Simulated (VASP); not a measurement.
# YPt2 (Fd-3m) in VASP: notebook

The runs below take YPt2 through single point, with PBEsol.

Everything below comes from runs of VASP 6.6.1. Logs are shortened: lines on timing, memory, paths and dates and some standing lists are left out, and cuts for length are marked.

### Step 1. The cell of the first run

Symmetry: Fd-3m, No. 227, cubic system. The conventional cell has a = 7.472 Å, b = 7.472 Å, c = 7.472 Å, α = 90.00°, β = 90.00°, γ = 90.00°. Within 4.1 Å of Y (site symmetry -43m) lie 12 Pt at 3.10 Å and 4 Y at 3.24 Å. Pt (site symmetry -3m) has 6 Pt at 2.64 Å and 6 Y at 3.10 Å within 3.5 Å.

### Step 2. Single point, PBEsol

File INCAR:

```
SYSTEM = YPt2
ALGO = Normal
EDIFF = 1E-7
ENCUT = 520
GGA = PS
ISIF = 2
ISMEAR = 0
LASPH = .TRUE.
LCHARG = .FALSE.
LREAL = .FALSE.
LWAVE = .FALSE.
NBANDS = 40
NELM = 100
PREC = Accurate
SIGMA = 0.15
```

File KPOINTS:

```
k-points
0
G
  5 5 5
  0 0 0
```

File POSCAR:

```
YPt2
1.0
    0.0000000000      3.7358535809      3.7358535809
    3.7358535809      0.0000000000      3.7358535809
    3.7358535809      3.7358535809      0.0000000000
Y Pt
2 4
Direct
    0.0000000000      0.0000000000      0.0000000000
    0.2500000000      0.2500000000      0.2500000000
    0.6250000000      0.6250000000      0.6250000000
    0.1250000000      0.6250000000      0.6250000000
    0.6250000000      0.6250000000      0.1250000000
    0.6250000000      0.1250000000      0.6250000000
```

Potentials or basis: VASP PAW PBE potentials, release 64 (Y_sv, Pt).

Started as:

```sh
cat potpaw_PBE.64/Y_sv/POTCAR potpaw_PBE.64/Pt/POTCAR > POTCAR
mpirun -np 1 vasp_std > vasp.out
```

OUTCAR:

```text
SYSTEM = YPt2
   EDIFF = 1E-7
   ENCUT = 520
   GGA = PS
   ISIF = 2
   ISMEAR = 0
   LASPH = .TRUE.
   LREAL = .FALSE.
   NELM = 100
   PREC = Accurate

 ion  position               nearest neighbor table
   1  0.000  0.000  0.000-   3 3.10   5 3.10   6 3.10   3 3.10   4 3.10   5 3.10   3 3.10   4 3.10
                             6 3.10   4 3.10   5 3.10   6 3.10   2 3.24   2 3.24   2 3.24   2 3.24
   2  0.250  0.250  0.250-   4 3.10   5 3.10   6 3.10   3 3.10   4 3.10   6 3.10   3 3.10   4 3.10
                             5 3.10   3 3.10   5 3.10   6 3.10   1 3.24   1 3.24   1 3.24   1 3.24
   3  0.625  0.625  0.625-   4 2.64   5 2.64   6 2.64   5 2.64   6 2.64   4 2.64   1 3.10   2 3.10
                             1 3.10   2 3.10   1 3.10   2 3.10
   4  0.125  0.625  0.625-   3 2.64   5 2.64   6 2.64   3 2.64   5 2.64   6 2.64   2 3.10   1 3.10
                             1 3.10   2 3.10   2 3.10   1 3.10
   5  0.625  0.625  0.125-   3 2.64   3 2.64   4 2.64   6 2.64   6 2.64   4 2.64   1 3.10   2 3.10
                             1 3.10   2 3.10   1 3.10   2 3.10
   6  0.625  0.125  0.625-   3 2.64   5 2.64   3 2.64   4 2.64   5 2.64   4 2.64   2 3.10   1 3.10
                             2 3.10   2 3.10   1 3.10   1 3.10

  LATTYP: Found a face centered cubic cell.
 ALAT       =     7.4717071618

  Lattice vectors:

 A1 = (   0.0000000000,   3.7358535809,   3.7358535809)
 A2 = (   3.7358535809,   0.0000000000,   3.7358535809)
 A3 = (   3.7358535809,   3.7358535809,   0.0000000000)

Analysis of symmetry for initial positions (statically):
=====================================================================
 Subroutine PRICEL returns:
 Original cell was already a primitive cell.

 Routine SETGRP: Setting up the symmetry group for a
 face centered cubic supercell.

 Subroutine GETGRP returns: Found 48 space group operations
 (whereof 24 operations were pure point group operations)
 out of a pool of 48 trial point group operations.

The static configuration has the point symmetry T_d .
 The point group associated with its full space group is O_h .

Analysis of symmetry for dynamics (positions and initial velocities):
=====================================================================
 Subroutine PRICEL returns:
 Original cell was already a primitive cell.

 Routine SETGRP: Setting up the symmetry group for a
 face centered cubic supercell.

 Subroutine GETGRP returns: Found 48 space group operations
 (whereof 24 operations were pure point group operations)
 out of a pool of 48 trial point group operations.

The dynamic configuration has the point symmetry T_d .
 The point group associated with its full space group is O_h .

[... 96 lines left out ...]
   NFREE  =      0    steps in history (QN), initial steepest desc. (CG)
   ISIF   =      2    stress and relaxation
   ISYM   =      2    0-nonsym 1-usesym 2-fastsym
   POTIM  = 0.5000    time-step for ionic-motion
   TEBEG  =    0.0;   TEEND  =   0.0 temperature during run
   PSTRESS=    0.0 pullay stress
   NELECT =      62.0000    total number of electrons
   NUPDOWN=      -1.0000    fix difference up-down
   EMIN   =  10.00;   EMAX   =-10.00  energy-range for DOS
   EFERMI =   0.00;   METHOD = LEGACY
   ISMEAR =     0;   SIGMA  =   0.15  broadening in eV -4-tet -1-fermi 0-gaus
   EFERMI_NEDOS =   21; number of points for ismear=-14 and -15
   IALGO  =     38    algorithm
   IMIX   =      4    mixing-type and parameters
     AMIX     =   0.40;   BMIX     =  1.00
     AMIX_MAG =   1.60;   BMIX_MAG =  1.00
  volume/ion in A,a.u.               =      17.38       117.29
  Fermi-wavevector in a.u.,A,eV,Ry     =   1.376593  2.601384 25.783152  1.895008
  Thomas-Fermi vector in A             =   2.501824
   LORBIT       =      0    0 simple, 1 ext, 2 COOP (PROOUT), +10 PAW based schemes
   GGA     = PS    functional components
   LHFCALC =     F    Hartree Fock is set to
   AEXX    =    0.0000 exact exchange contribution
   IVDW    =     0    specifies the selected vdW correction
   LEPSILON=     F    determine dielectric tensor
   LRPA    =     F    only Hartree local field effects (RPA)
 non-spin polarized calculation
 Gauss-broadening in eV      SIGMA  =   0.15
  energy-cutoff  :      520.00
  volume of cell :      104.28
 maximum number of plane-waves:      2821
   NGX = 19   NGY = 19   NGZ = 19

 number of electron      62.0000001 magnetization

 Free energy of the ion-electron system (eV)
  ---------------------------------------------------
  ext. energy  EPLUGINS =         0.00000000
  ---------------------------------------------------
  free energy    TOTEN  =       -48.06283368 eV

  energy without entropy =      -48.04896720  energy(sigma->0) =      -48.05590044

 E-fermi :   8.9776     XC(G=0): -12.5935

 val. band max:        8.8039458217   @ k =   0.2000   0.2000   0.0000
 cond. band min:       9.0450440718   @ k =   0.4000   0.4000   0.0000
 fundamental gap:      0.2410982502
 Fermi energy:         8.9775774204

 k-point     1 :       0.0000    0.0000    0.0000
  band No.  band energies     occupation
      1     -33.5845      2.00000
      2     -33.4303      2.00000
      3     -13.8234      2.00000
      4     -13.8234      2.00000
      5     -13.8234      2.00000
      6     -13.4133      2.00000
[... 419 lines left out ...]
     39      12.9605      0.00000
     40      13.5785      0.00000

------------------------ aborting loop because EDIFF is reached ----------------------------------------

  FORCE on cell =-STRESS in cart. coord.  units (eV):
  Direction    XX          YY          ZZ          XY          YZ          ZX
  --------------------------------------------------------------------------------------
  -------------------------------------------------------------------------------------
  Total        6.2521716      6.2521716      6.2521716      0.0000000      0.0000000     -0.0000000
  in kB       96.0598575     96.0598575     96.0598575      0.0000000      0.0000000     -0.0000000
  external PRESSURE =      96.0598575 kB  Pullay stress =       0.0000000 kB

 VOLUME and BASIS-vectors are now :
 -----------------------------------------------------------------------------
  energy-cutoff  :      520.00
  volume of cell :      104.28
      direct lattice vectors                 reciprocal lattice vectors
     0.000000000  3.735853581  3.735853581    -0.133838222  0.133838222  0.133838222
     3.735853581  0.000000000  3.735853581     0.133838222 -0.133838222  0.133838222
     3.735853581  3.735853581  0.000000000     0.133838222  0.133838222 -0.133838222

 POSITION                                       TOTAL-FORCE (eV/Angst)
 -----------------------------------------------------------------------------------
      0.00000      0.00000      0.00000        -0.000000     -0.000000     -0.000000
      1.86793      1.86793      1.86793         0.000000      0.000000      0.000000
      4.66982      4.66982      4.66982        -0.000000      0.000000      0.000000
      4.66982      2.80189      2.80189        -0.000000      0.000000      0.000000
      2.80189      2.80189      4.66982        -0.000000      0.000000      0.000000
      2.80189      4.66982      2.80189        -0.000000      0.000000      0.000000
 -----------------------------------------------------------------------------------
    total drift:                                0.000000      0.000000      0.000000

  FREE ENERGIE OF THE ION-ELECTRON SYSTEM (eV)
  ---------------------------------------------------
  free  energy   TOTEN  =       -48.0628336801 eV

  energy  without entropy=      -48.0489671961  energy(sigma->0) =      -48.05590044
```

OSZICAR:

```text
N       E                     dE             d eps       ncg     rms          rms(c)
DAV:   1     0.376384550982E+03    0.37638E+03   -0.31930E+04   800   0.155E+03
DAV:   2    -0.295296705068E+02   -0.40591E+03   -0.38530E+03   880   0.359E+02
DAV:   3    -0.500997755906E+02   -0.20570E+02   -0.20046E+02  1208   0.621E+01
DAV:   4    -0.509753135433E+02   -0.87554E+00   -0.87383E+00  1104   0.106E+01
DAV:   5    -0.509899295359E+02   -0.14616E-01   -0.14615E-01  1072   0.141E+00    0.578E+01
DAV:   6    -0.487482475551E+02    0.22417E+01   -0.66427E+00   896   0.139E+01    0.269E+01
DAV:   7    -0.482998140423E+02    0.44843E+00   -0.23162E+00   960   0.707E+00    0.181E+01
DAV:   8    -0.480737632008E+02    0.22605E+00   -0.10501E+00  1048   0.535E+00    0.386E+00
DAV:   9    -0.480640174095E+02    0.97458E-02   -0.88463E-02   848   0.158E+00    0.188E+00
DAV:  10    -0.480627762183E+02    0.12412E-02   -0.60223E-03  1080   0.294E-01    0.251E-01
DAV:  11    -0.480629576966E+02   -0.18148E-03   -0.11273E-03   936   0.188E-01    0.431E-01
DAV:  12    -0.480628325805E+02    0.12512E-03   -0.27799E-04   888   0.879E-02    0.112E-02
DAV:  13    -0.480628345355E+02   -0.19550E-05   -0.19669E-05  1056   0.196E-02    0.497E-02
DAV:  14    -0.480628334132E+02    0.11222E-05   -0.25816E-06   928   0.783E-03    0.460E-03
DAV:  15    -0.480628337251E+02   -0.31183E-06   -0.25608E-07   680   0.276E-03    0.115E-03
DAV:  16    -0.480628336801E+02    0.45019E-07   -0.16547E-08   520   0.665E-04
   1 F= -.48062834E+02 E0= -.48055900E+02  d E =-.138665E-01
```

stdout:

```text
POSCAR found type information on POSCAR Y Pt
 POSCAR found :  2 types and       6 ions
 scaLAPACK will be used
 -----------------------------------------------------------------------------
|                                                                             |
|                                                                             |
|     You enforced a specific xc type in the INCAR file but a different       |
|     I HOPE YOU KNOW WHAT YOU ARE DOING!                                     |
|                                                                             |
 -----------------------------------------------------------------------------

 LDA part: xc-table for (Slater+PW92), standard interpolation
 POSCAR, INCAR and KPOINTS ok, starting setup
 FFT: planning ... GRIDC
 FFT: planning ... GRID_SOFT
 FFT: planning ... GRID
 WAVECAR not read
 entering main loop
```

It took 54 s on 1 thread of Intel Xeon Platinum 8488C (Sapphire Rapids), shared host; peak memory 0.26 GiB.

Results:

| Item | Value |
| --- | --- |
| Free energy | -48.0628 eV |
| Pressure | 9.6 GPa |
| Band gap on the k mesh | zero (bands 31 and 32 overlap by 0.74 eV) |

Levels at points of the mesh, in eV from the Fermi level:
```csv
k point,band 28,band 29,band 30,band 31,band 32,band 33,band 34,band 35
"(0.00, 0.00, 0.00)",-1.22,-0.47,-0.47,-0.47,0.52,0.72,0.72,0.72
```

Caveat: the cell stands under pressure; the PAW data sets were made with another functional, which shifts forces and pressure a little; spin-orbit coupling is left out, which moves the levels of the heavy elements.

(Part 1 of 2 ends here.)

The gap in the log of VASP goes by the Fermi energy; the results here count the filled bands.